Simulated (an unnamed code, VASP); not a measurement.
# YPb3 in two plane-wave programs

Wanted: the spread between two codes on one cell, functional and k mesh.

Main program and level: unnamed code; plane waves, with VASP 6.6.1 beside it; relaxation of cell and atoms at PBEsol.

### Step 1. Starting point

The structure is cubic, space group Pm-3m (No. 221). Conventional cell: a = 4.814 Å, b = 4.814 Å, c = 4.814 Å, α = 90.00°, β = 90.00°, γ = 90.00°. Nearest to Pb lie 8 Pb at 3.40 Å and 4 Y at 3.40 Å. Y has 12 Pb at 3.40 Å nearest. Farther neighbours are not listed.

### Step 2. The unnamed code: relaxation of cell and atoms, PBEsol

The unnamed code runs on its default PAW (the set named soft_2) files.

The relaxed volume is the usual yardstick between codes: its relative difference is about their pressure difference at one cell divided by the bulk modulus.

Contents of input.yaml:

```yaml
crystal:
  lattice:
    - [4.814, 0.0, 0.0]
    - [0.0, 4.814, 0.0]
    - [0.0, 0.0, 4.814]
  atoms:
    - { symbol: Pb, position: [0.5, 0.5, 0.0] }
    - { symbol: Pb, position: [0.5, 0.0, 0.5] }
    - { symbol: Pb, position: [0.0, 0.5, 0.5] }
    - { symbol: "Y", position: [0.0, 0.0, 0.0] }
hamiltonian:
  xc: pbesol
  pseudopotentials: { kind: paw }
kpoints:
  mp_grid: { grid: [5, 5, 5] }
scf:
  occupations: { method: fermi_dirac, width: 0.05 }
relax:
  f_tol: 0.01
  max_steps: 60
  cell: { stress_tol: 0.05 }
output:
  forces: true
  stress: true
```

Run with:

```bash
$ dft run input.yaml --threads 4 --pin off --max-ram 9216MiB --backend cpu --events-out ev --progress --plain --runs-dir out
```

Numbers of over 12 decimals in the logs are rounded to 6 here.

Output:

```text
Engine: dft, x86_64-unknown-linux-gnu
Pseudopotentials: kind: paw
Pseudopotential: Pb, paw, valence charge 14, recommended cutoff 420 eV (normal), Pb.paw
Pseudopotential: Y, paw, valence charge 11, recommended cutoff 420 eV (normal), Y.paw
Functional definition: PBEsol
  exchange = pbesol_x
  correlation = pbesol_c
Crystal: 4 atoms, lattice volume = 111.563 Å³
Basis set: ecut = 420 eV, 2109 PW (Γ), exchange–correlation on 72×72×72 points (8 copies of the dense FFT grid, shifted against one another)
Bands: 32, of which v1, the nominal top of the filled ones, is band 27 counted from 1 (26 counted from 0)
Symmetry: 48 space group operations
Space group: Pm-3m (ITA 221), of the structure as read, at distance tolerance 4.8e-5 Å
k-points: 10 of 125
Non-local potential: Pb, projectors of the file, l = 0: 2, l = 1: 2, l = 2: 2, l = 3: 2
Non-local potential: Y, projectors of the file, l = 0: 3, l = 1: 2, l = 2: 2, l = 3: 1
PAW form: soft (Blöchl's): semilocal exchange-correlation on the pseudo side does not see the compensation charge
PAW frozen core: Pb, regenerated for the run's functional, and the local potential with it (the file was generated under x = pbe(κ = 0.804, μ = 0.219515), c = pbe(β = 0.066725))
PAW frozen core: Y, regenerated for the run's functional, and the local potential with it (the file was generated under x = pbe(κ = 0.804, μ = 0.219515), c = pbe(β = 0.066725))
PAW one-centre angular grid: Pb, 590 points (default); XC on 64 Gauss nodes
PAW one-centre angular grid: Y, 590 points (default); XC on 64 Gauss nodes
Initial density: superposition of atomic densities (neutral atoms: chi_scale 0, normalization atom), corrected by the library's trained network
Initial wavefunctions: pseudopotential atomic-orbital guess
Functional: x = pbesol(κ = 0.804, μ = 0.123457), c = pbesol(β = 0.046)
SCF iter   1: F=—  HF=-39061.306459 eV  |F-HF|=—  |Δ(HF+E_count)|=         —  Δρ=3.03e-3  dr2=1.50e-2  ethr=1.77e-3  ⟨swp⟩=7.0  Hψ=1388  notcnv=0
preconditioner: auto → Kerker (q_TF=auto, 2.410 Å⁻¹)  [metal: Δε(μ)=0.118 eV  Ē_g=15.815 eV  σ=0.050 eV  W_gap=0.43  n_scr=26 (ndim 8)  ℏωp=25.1 eV  f_vac=0.000  D(μ)=1.39/eV (n_scr^D=6)]
SCF iter   2: F=—  HF=-39061.305874 eV  |F-HF|=—  |Δ(HF+E_count)|=   5.85e-4  Δρ=1.73e-3  dr2=5.54e-3  ethr=2.83e-5  ⟨swp⟩=2.0  Hψ=474  notcnv=0  defer=1
SCF iter   3: F=—  HF=-39061.304421 eV  |F-HF|=—  |Δ(HF+E_count)|=   1.45e-3  Δρ=2.84e-4  dr2=1.80e-4  ethr=1.04e-5  ⟨swp⟩=3.0  Hψ=567  notcnv=0  defer=1
SCF iter   4: F=—  HF=-39061.304384 eV  |F-HF|=—  |Δ(HF+E_count)|=   3.67e-5  Δρ=1.12e-4  dr2=2.49e-5  ethr=3.40e-7  ⟨swp⟩=3.0  Hψ=579  notcnv=0  defer=1
SCF iter   5: F=—  HF=-39061.304390 eV  |F-HF|=—  |Δ(HF+E_count)|=   5.40e-6  Δρ=3.21e-5  dr2=2.37e-6  ethr=4.70e-8  ⟨swp⟩=3.0  Hψ=548  notcnv=0  defer=2
SCF iter   6: F=-39061.304389 eV  HF=-39061.304389 eV  |F-HF|=1.74e-8  |Δ(HF+E_count)|=   3.65e-7  Δρ=8.55e-6  dr2=9.81e-8  ethr=1.89e-10  ⟨swp⟩=3.0  Hψ=1265  notcnv=0
SCF 1 converged in 6 iterations: F = -39061.304389 eV  dr2 = 9.81e-8
  greatest PAW one-centre occupation: 0.992 electrons in one spin orbital (limit 2), on the Y atom at site 3 (counted from 0), in its partial waves of l = 0
relax step   1: F+E_penalty+E_count = -39061.30438930 eV  Δ(F+E_penalty+E_count) = +0.000e0 eV  max|allowed force component| = 3.576e-29 eV/Å  Δτ_max = 0.0000 Å  P = -0.224 GPa  Ω = 111.563 Å³  (6 SCF iters, dr2 threshold 1.00e-7 eV, accepted)
[...]
relax step   2: F+E_penalty+E_count = -39061.30469011 eV  Δ(F+E_penalty+E_count) = -3.008e-4 eV  max|allowed force component| = 1.131e-29 eV/Å  Δτ_max = 0.0000 Å  P = +0.109 GPa  Ω = 110.916 Å³  energy of the carried Pulay correction = +6.492e-5 eV  (4 SCF iters, dr2 threshold 1.26e-7 eV, accepted)
[...]
relax step   3: F+E_penalty+E_count = -39061.30473985 eV  Δ(F+E_penalty+E_count) = -4.974e-5 eV  max|allowed force component| = 6.130e-30 eV/Å  Δτ_max = 0.0000 Å  P = -0.001 GPa  Ω = 111.127 Å³  energy of the carried Pulay correction = +4.370e-5 eV  (5 SCF iters, dr2 threshold 2.97e-8 eV, accepted)
[...]
relax step   4: F+E_penalty+E_count = -39061.30470509 eV  Δ(F+E_penalty+E_count) = +3.477e-5 eV  max|allowed force component| = 6.886e-30 eV/Å  Δτ_max = 0.0000 Å  P = -0.001 GPa  Ω = 111.127 Å³  stress off target by 8.33e-4 GPa  SCF on the basis re-selected at this cell (its energy is not comparable with the rows above)  (4 SCF iters)
basis re-selected at this cell: Δ(F+E_penalty+E_count) = +3.477e-5 eV, ΔP = -0.000 GPa vs the last step (what re-selecting the basis moved, of the pressure what is left beyond the Pulay correction that the steps carried, after the strain that the cell walked since its last selection, with what the two solves' SCF thresholds leave and, on support functions, any second-order correction that the steps lacked; it is no m [...]
SCF converged after 4 iterations
Free energy (F): -39061.304705 eV
Harris-Foulkes:  -39061.304705 eV  (|F-HF|=2.91e-11)
Internal energy: -39061.294311 eV  (E = F + TS)
E sigma→0 (E₀):  -39061.299508 eV
Entropy (-TS):   -0.010394 eV (-2.598 meV/atom)
Fermi energy:    11.983638 eV
--- Per-component energies (eV) ---
  E_band       = -162.790966
  E_kinetic    = 1178.386826
  E_local      = -3473.325283  (includes V_loc(G=0)·N_el)
  E_nonlocal   = 1106.260698
  E_hartree    = 1346.396516
  E_xc         = -830.145169
  E_vxc        = -598.666629  (∫ρ·V_xc dr)
  E_paw        = -33544.710150  (= ΣΔE_a)
  E_vpaw       = -1068.239713  (= ΣTr[D̂ρ^β])
  E_aug_tail   = 0.000154  (compensation charges beyond the density's cutoff)
  E_ewald      = -4844.493026
  E_core_change = 0.335123  (= ΣΔE_core)
  E_smearing   = -0.010394  (= −TS)
  E_closure    = -0.000000  (closes the sum)
  Σ components = -39061.304705   (vs F -39061.304705, Δ=0.00e0)
--- Forces (eV/Å), atoms counted from 1 ---
  atom   1  Pb    -0.00000000     0.00000000    -0.00000000
  atom   2  Pb    -0.00000000     0.00000000    -0.00000000
  atom   3  Pb    -0.00000000     0.00000000     0.00000000
  atom   4  Y      0.00000000     0.00000000    -0.00000000
  max |Σ_I F_I| component: 8.09e-30 eV/Å
--- Stress (GPa, compression-positive) ---
       -0.000833      -0.000000      -0.000000
       -0.000000      -0.000833      -0.000000
       -0.000000      -0.000000      -0.000833
  P = ⅓ Tr σ = -0.0008 GPa (-0.008 kbar)
--- Relaxed structure (3 steps of the walk, 3 accepted, 1 SCFs on fresh bases) ---
  F+E_penalty+E_count = -39061.30470509 eV   max|allowed force component| = 6.886e-30 eV/Å   (the final SCF, on the basis selected at the relaxed cell)
  cell:  # Å, volume = 111.1268 Å³
    - [4.807725, 0, 0]
    - [0, 4.807725, 0.0]
    - [0, 0.0, 4.807725]
  atoms:
    - { symbol: Pb, position: [0.5, 0.5, 0] }
    - { symbol: Pb, position: [0.5, 0, 0.5] }
    - { symbol: Pb, position: [0, 0.5, 0.5] }
    - { symbol: Y, position: [0, 0, 0] }
```

Run time: 1.8 s. Hardware: 4 threads of Intel Xeon 6975P-C (Granite Rapids), shared host; peak memory 0.46 GiB.

### Step 3. VASP: relaxation of cell and atoms, PBEsol

The same cell, functional, mesh and smearing now go to VASP, with its own data sets and cutoff.

Lines of VASP's logs that name or quote its potential files are left out.

Contents of INCAR:

```
SYSTEM = YPb3
PREC = Accurate
ENCUT = 520
EDIFF = 1E-06
NELM = 100
ISMEAR = -1
SIGMA = 0.05
LREAL = .FALSE.
ALGO = Normal
GGA = PS
NBANDS = 32
LORBIT = 11
LWAVE = .FALSE.
LCHARG = .FALSE.
KPAR = 2
IBRION = 2
NSW = 60
ISIF = 3
EDIFFG = -0.01
```

Contents of POSCAR:

```
YPb3
1.0
    4.8140000000      0.0000000000      0.0000000000
    0.0000000000      4.8140000000      0.0000000000
    0.0000000000      0.0000000000      4.8140000000
Pb Y
3 1
Direct
    0.5000000000      0.5000000000      0.0000000000
    0.5000000000      0.0000000000      0.5000000000
    0.0000000000      0.5000000000      0.5000000000
    0.0000000000      0.0000000000      0.0000000000
```

Contents of KPOINTS:

```
Automatic mesh
0
Gamma
5 5 5
0 0 0
```

The projector-augmented-wave data sets are Pb_d and Y_sv (PBE family, release 64).

Run with:

```bash
$ mpirun -np 2 vasp_std
```

Output:

```text
[banner, memory and clock lines left out]
running    2 mpi-ranks, on    1 nodes
 distrk:  each k-point on    1 cores,    2 groups
 distr:  one band on    1 cores,    1 groups

 POSCAR found type information on POSCAR PbY
 POSCAR found :  2 types and       4 ions
|                                                                             |
|               ----> ADVICE to this user running VASP <----                  |
|                                                                             |
|     You enforced a specific xc type in the INCAR file but a different       |
|     [... a line on the potential file left out ...]
|     I HOPE YOU KNOW WHAT YOU ARE DOING!                                     |
|                                                                             |

 LDA part: xc-table for (Slater+PW92), standard interpolation
 POSCAR, INCAR and KPOINTS ok, starting setup
 FFT: planning ... GRIDC
 FFT: planning ... GRID_SOFT
 FFT: planning ... GRID
 WAVECAR not read
 entering main loop
       N       E                     dE             d eps       ncg     rms          rms(c)
DAV:   1     0.592171604041E+03    0.59217E+03   -0.26123E+04   640   0.195E+03
DAV:   2     0.310720143830E+02   -0.56110E+03   -0.55351E+03   648   0.501E+02
DAV:   3    -0.183368321734E+02   -0.49409E+02   -0.48969E+02   776   0.182E+02
DAV:   4    -0.208414499793E+02   -0.25046E+01   -0.24966E+01  1072   0.395E+01
DAV:   5    -0.209081503351E+02   -0.66700E-01   -0.66697E-01   944   0.492E+00    0.191E+01
DAV:   6    -0.203006482373E+02    0.60750E+00   -0.12357E+00   744   0.542E+00    0.128E+01
DAV:   7    -0.202402238443E+02    0.60424E-01   -0.11783E+00   984   0.586E+00    0.338E+00
DAV:   8    -0.202253549573E+02    0.14869E-01   -0.55205E-01   736   0.271E+00    0.101E+00
DAV:   9    -0.202118222934E+02    0.13533E-01   -0.13910E-01   824   0.124E+00    0.226E-01
DAV:  10    -0.202111596181E+02    0.66268E-03   -0.66717E-03   848   0.459E-01    0.327E-01
DAV:  11    -0.202111620260E+02   -0.24079E-05   -0.10111E-03   976   0.141E-01    0.149E-01
DAV:  12    -0.202111645471E+02   -0.25211E-05   -0.90520E-05   856   0.389E-02    0.578E-02
DAV:  13    -0.202111608043E+02    0.37428E-05   -0.11928E-05   720   0.136E-02    0.247E-02
DAV:  14    -0.202111596604E+02    0.11439E-05   -0.57848E-06   744   0.109E-02    0.592E-03
DAV:  15    -0.202111596478E+02    0.12606E-07   -0.32820E-07   448   0.418E-03
   1 F= -.20211160E+02 E0= -.20205929E+02  d E =-.202112E+02
 curvature:   0.00 expect dE= 0.000E+00 dE for cont linesearch  0.000E+00
 trial: gam= 0.00000 g(F)=  0.000E+00 g(S)=  0.154E-02 ort = 0.000E+00 (trialstep = 0.100E+01)
 search vector abs. value=  0.154E-02
 bond charge predicted
       N       E                     dE             d eps       ncg     rms          rms(c)
DAV:   1    -0.202432192890E+02   -0.32060E-01   -0.10032E+00   768   0.131E+01    0.998E-01
DAV:   2    -0.202165633768E+02    0.26656E-01   -0.73809E-02   872   0.339E+00    0.424E-01
DAV:   3    -0.202113158775E+02    0.52475E-02   -0.20222E-02   968   0.160E+00    0.915E-02
DAV:   4    -0.202114349529E+02   -0.11908E-03   -0.14870E-03  1088   0.186E-01    0.123E-01
DAV:   5    -0.202115290166E+02   -0.94064E-04   -0.17218E-04  1016   0.512E-02    0.469E-02
DAV:   6    -0.202115615147E+02   -0.32498E-04   -0.33011E-05   944   0.356E-02    0.175E-02
DAV:   7    -0.202115784337E+02   -0.16919E-04   -0.20382E-05  1008   0.224E-02    0.118E-02
DAV:   8    -0.202115822831E+02   -0.38494E-05   -0.51006E-06   664   0.155E-02    0.355E-03
DAV:   9    -0.202115823058E+02   -0.22718E-07   -0.35255E-07   496   0.355E-03
   2 F= -.20211582E+02 E0= -.20206461E+02  d E =-.422658E-03
 trial-energy change:   -0.000423  1 .order   -0.000413   -0.001536    0.000710
 step:   0.6895(harm=  0.6839)  dis= 0.00000  next Energy=   -20.211692 (dE=-0.533E-03)
 bond charge predicted
       N       E                     dE             d eps       ncg     rms          rms(c)
DAV:   1    -0.202147317017E+02   -0.31494E-02   -0.97362E-02   768   0.413E+00    0.309E-01
DAV:   2    -0.202121937600E+02    0.25379E-02   -0.70610E-03   872   0.104E+00    0.133E-01
DAV:   3    -0.202116799717E+02    0.51379E-03   -0.19717E-03   984   0.499E-01    0.287E-02
DAV:   4    -0.202116866471E+02   -0.66753E-05   -0.14216E-04  1064   0.582E-02    0.385E-02
DAV:   5    -0.202116908623E+02   -0.42152E-05   -0.17195E-05   928   0.160E-02    0.147E-02
DAV:   6    -0.202116914139E+02   -0.55163E-06   -0.28708E-06   680   0.124E-02
   3 F= -.20211691E+02 E0= -.20206535E+02  d E =-.531766E-03
 curvature:  -0.34 expect dE=-0.457E-05 dE for cont linesearch -0.457E-05
 trial: gam= 0.00000 g(F)=  0.156E-63 g(S)=  0.134E-04 ort =-0.143E-03 (trialstep = 0.938E+00)
 search vector abs. value=  0.134E-04
 reached required accuracy - stopping structural energy minimisation
```

OUTCAR, selected parts (step 3):

```text
ion  position               nearest neighbor table
   1  0.500  0.500  0.000-   2 3.40   3 3.40   4 3.40   2 3.40   3 3.40   2 3.40   4 3.40   2 3.40
                             3 3.40   4 3.40   3 3.40   4 3.40
   2  0.500  0.000  0.500-   1 3.40   3 3.40   4 3.40   1 3.40   4 3.40   1 3.40   3 3.40   1 3.40
                             3 3.40   4 3.40   4 3.40   3 3.40
   3  0.000  0.500  0.500-   1 3.40   2 3.40   4 3.40   1 3.40   4 3.40   2 3.40   4 3.40   4 3.40
                             1 3.40   2 3.40   1 3.40   2 3.40
   4  0.000  0.000  0.000-   1 3.40   2 3.40   3 3.40   2 3.40   3 3.40   1 3.40   3 3.40   3 3.40
                             1 3.40   2 3.40   2 3.40   1 3.40

  LATTYP: Found a simple cubic cell.
 ALAT       =     4.8140000000

 Subroutine GETGRP returns: Found 48 space group operations
 (whereof 48 operations were pure point group operations)

The static configuration has the point symmetry O_h .

 Found     10 irreducible k-points:

   k-points           NKPTS =     10   k-points in BZ     NKDIM =     10   number of bands    NBANDS=     32

   dimension x,y,z NGX =    36 NGY =   36 NGZ =   36
   dimension x,y,z NGXF=    72 NGYF=   72 NGZF=   72

   ENCUT  =  520.0 eV  38.22 Ry    6.18 a.u.   8.95  8.95  8.95*2*pi/ulx,y,z

   NELECT =      53.0000    total number of electrons

 k-points in reciprocal lattice and weights: Automatic mesh
   0.00000000  0.00000000  0.00000000       0.008
   0.20000000  0.00000000  0.00000000       0.048
   0.40000000  0.00000000  0.00000000       0.048
   0.20000000  0.20000000  0.00000000       0.096
   0.40000000  0.20000000  0.00000000       0.192
   0.40000000  0.40000000  0.00000000       0.096
   0.20000000  0.20000000  0.20000000       0.064
   0.40000000  0.20000000  0.20000000       0.192
   0.40000000  0.40000000  0.20000000       0.192
   0.40000000  0.40000000  0.40000000       0.064

 average (electrostatic) potential at core
       1 -89.8708       2 -89.8708       3 -89.8708       4 -34.0828

 E-fermi :   7.1346

 k-point     1 :       0.0000    0.0000    0.0000
  band No.  band energies     occupation
    ...
     21       0.4698      2.00000
     22       0.4698      2.00000
     23       4.3900      2.00000
     24       4.3900      2.00000
     25       4.3900      2.00000
     26       8.6744      0.00000
     27       8.6744      0.00000
     28       8.6744      0.00000
     29       8.6809      0.00000
     30       8.6809      0.00000
    ...

 k-point     2 :       0.2000    0.0000    0.0000
  band No.  band energies     occupation
    ...
     22       0.5686      2.00000
     23       4.5291      2.00000
     24       4.5291      2.00000
     25       5.0591      2.00000
     26       6.9266      1.96928
     27       7.7711      0.00001
     28       7.7711      0.00001
     29       8.6828      0.00000
     30       8.7895      0.00000
     31       9.7756      0.00000
    ...

 k-point     3 :       0.4000    0.0000    0.0000
  band No.  band energies     occupation
    ...
     22       0.7535      2.00000
     23       4.7629      2.00000
     24       4.7629      2.00000
     25       5.7199      2.00000
     26       6.1666      2.00000
     27       7.2664      0.13385
     28       7.2664      0.13385
     29       8.5192      0.00000
     30       8.6967      0.00000
     31       9.2709      0.00000
    ...

  Total        0.0192315      0.0192315      0.0192315     -0.0000000     -0.0000000      0.0000000
  in kB        0.2776123      0.2776123      0.2776123     -0.0000000     -0.0000000      0.0000000
  external PRESSURE =       0.2776123 kB  Pullay stress =       0.0000000 kB

  energy-cutoff  :      520.00
  volume of cell :      110.99
      direct lattice vectors                 reciprocal lattice vectors
     4.805753108 -0.000000000 -0.000000000     0.208083931  0.000000000 -0.000000000
    -0.000000000  4.805753108 -0.000000000     0.000000000  0.208083931  0.000000000
     0.000000000 -0.000000000  4.805753108     0.000000000  0.000000000  0.208083931

 POSITION                                       TOTAL-FORCE (eV/Angst)
 -----------------------------------------------------------------------------------
      2.40288      2.40288     -0.00000         0.000000      0.000000      0.000000
      2.40288     -0.00000      2.40288         0.000000     -0.000000      0.000000
     -0.00000      2.40288      2.40288        -0.000000     -0.000000      0.000000
      0.00000      0.00000      0.00000         0.000000      0.000000      0.000000
 -----------------------------------------------------------------------------------
    total drift:                                0.000000      0.000000      0.000000

  FREE ENERGIE OF THE ION-ELECTRON SYSTEM (eV)
  ---------------------------------------------------
  free  energy   TOTEN  =       -20.2116914139 eV

  energy  without entropy=      -20.2013789244  energy(sigma->0) =      -20.20653517

 reached required accuracy - stopping structural energy minimisation

 total charge
# of ion       s       p       d       f       tot
--------------------------------------------------
    1        1.343   0.898   9.804   0.000  12.045
    2        1.343   0.898   9.804   0.000  12.045
    3        1.343   0.898   9.804   0.000  12.045
    4        2.175   6.184   0.971   0.021   9.351
--------------------------------------------------
tot          6.204   8.878  30.383   0.021  45.485

[... 3 further parts left out ...]
```

### Step 4. Comparison

Known differences besides the PAW data sets themselves: both relaxations stop at a tolerance, which leaves soft axes loose, and VASP keeps its plane-wave basis; the cutoff is 420 eV in the unnamed code and 520 eV in VASP; the unnamed code makes its cores anew for this functional, VASP keeps those of its PBE data sets; VASP leaves aspherical gradient terms in its spheres out (LASPH is not set), the unnamed code keeps them; the unnamed code adds a Pulay correction to the stress that steers its cell, VASP none. Total energies have different zeros and are not compared.

Compared:

```
                                         quantity  unnamed   VASP  difference
                                      volume (Å³)  111.13  110.99     +0.12 %
edge a after relaxation, in the typed setting (Å)   4.808   4.806     +0.04 %
```

The walks stopped with 0.00 GPa left in the unnamed code and 0.03 GPa in VASP; each walk ends within a tolerance, so the volume difference is uncertain by about these residues over the bulk modulus, most in soft cells.

### Step 5. Results

| Item | Value |
| --- | --- |
| difference in volume (relaxation of cell and atoms, PBEsol) | 0.12 % |

**Reading.** The difference in volume is 0.12 % (relaxation of cell and atoms, PBEsol), within the 1.2 % picked in this series as the mark of a large difference, as far as the stopping tolerances let one tell. Differences of this kind measure data sets and numerical settings, not the functional's error against experiment.

[Lines on the potential files, build, host, timing and source positions are cut from VASP's logs without a mark.]

[Logs are printed without paths, hosts, clocks, repeated set-up lines and the standing remarks that a program may print on its own settings, such as how far it seeks lower states.]

[Hosts, paths, dates, database ids (printed as entryN), source tags and the programs' standing remarks are cut or masked in the printed files.]
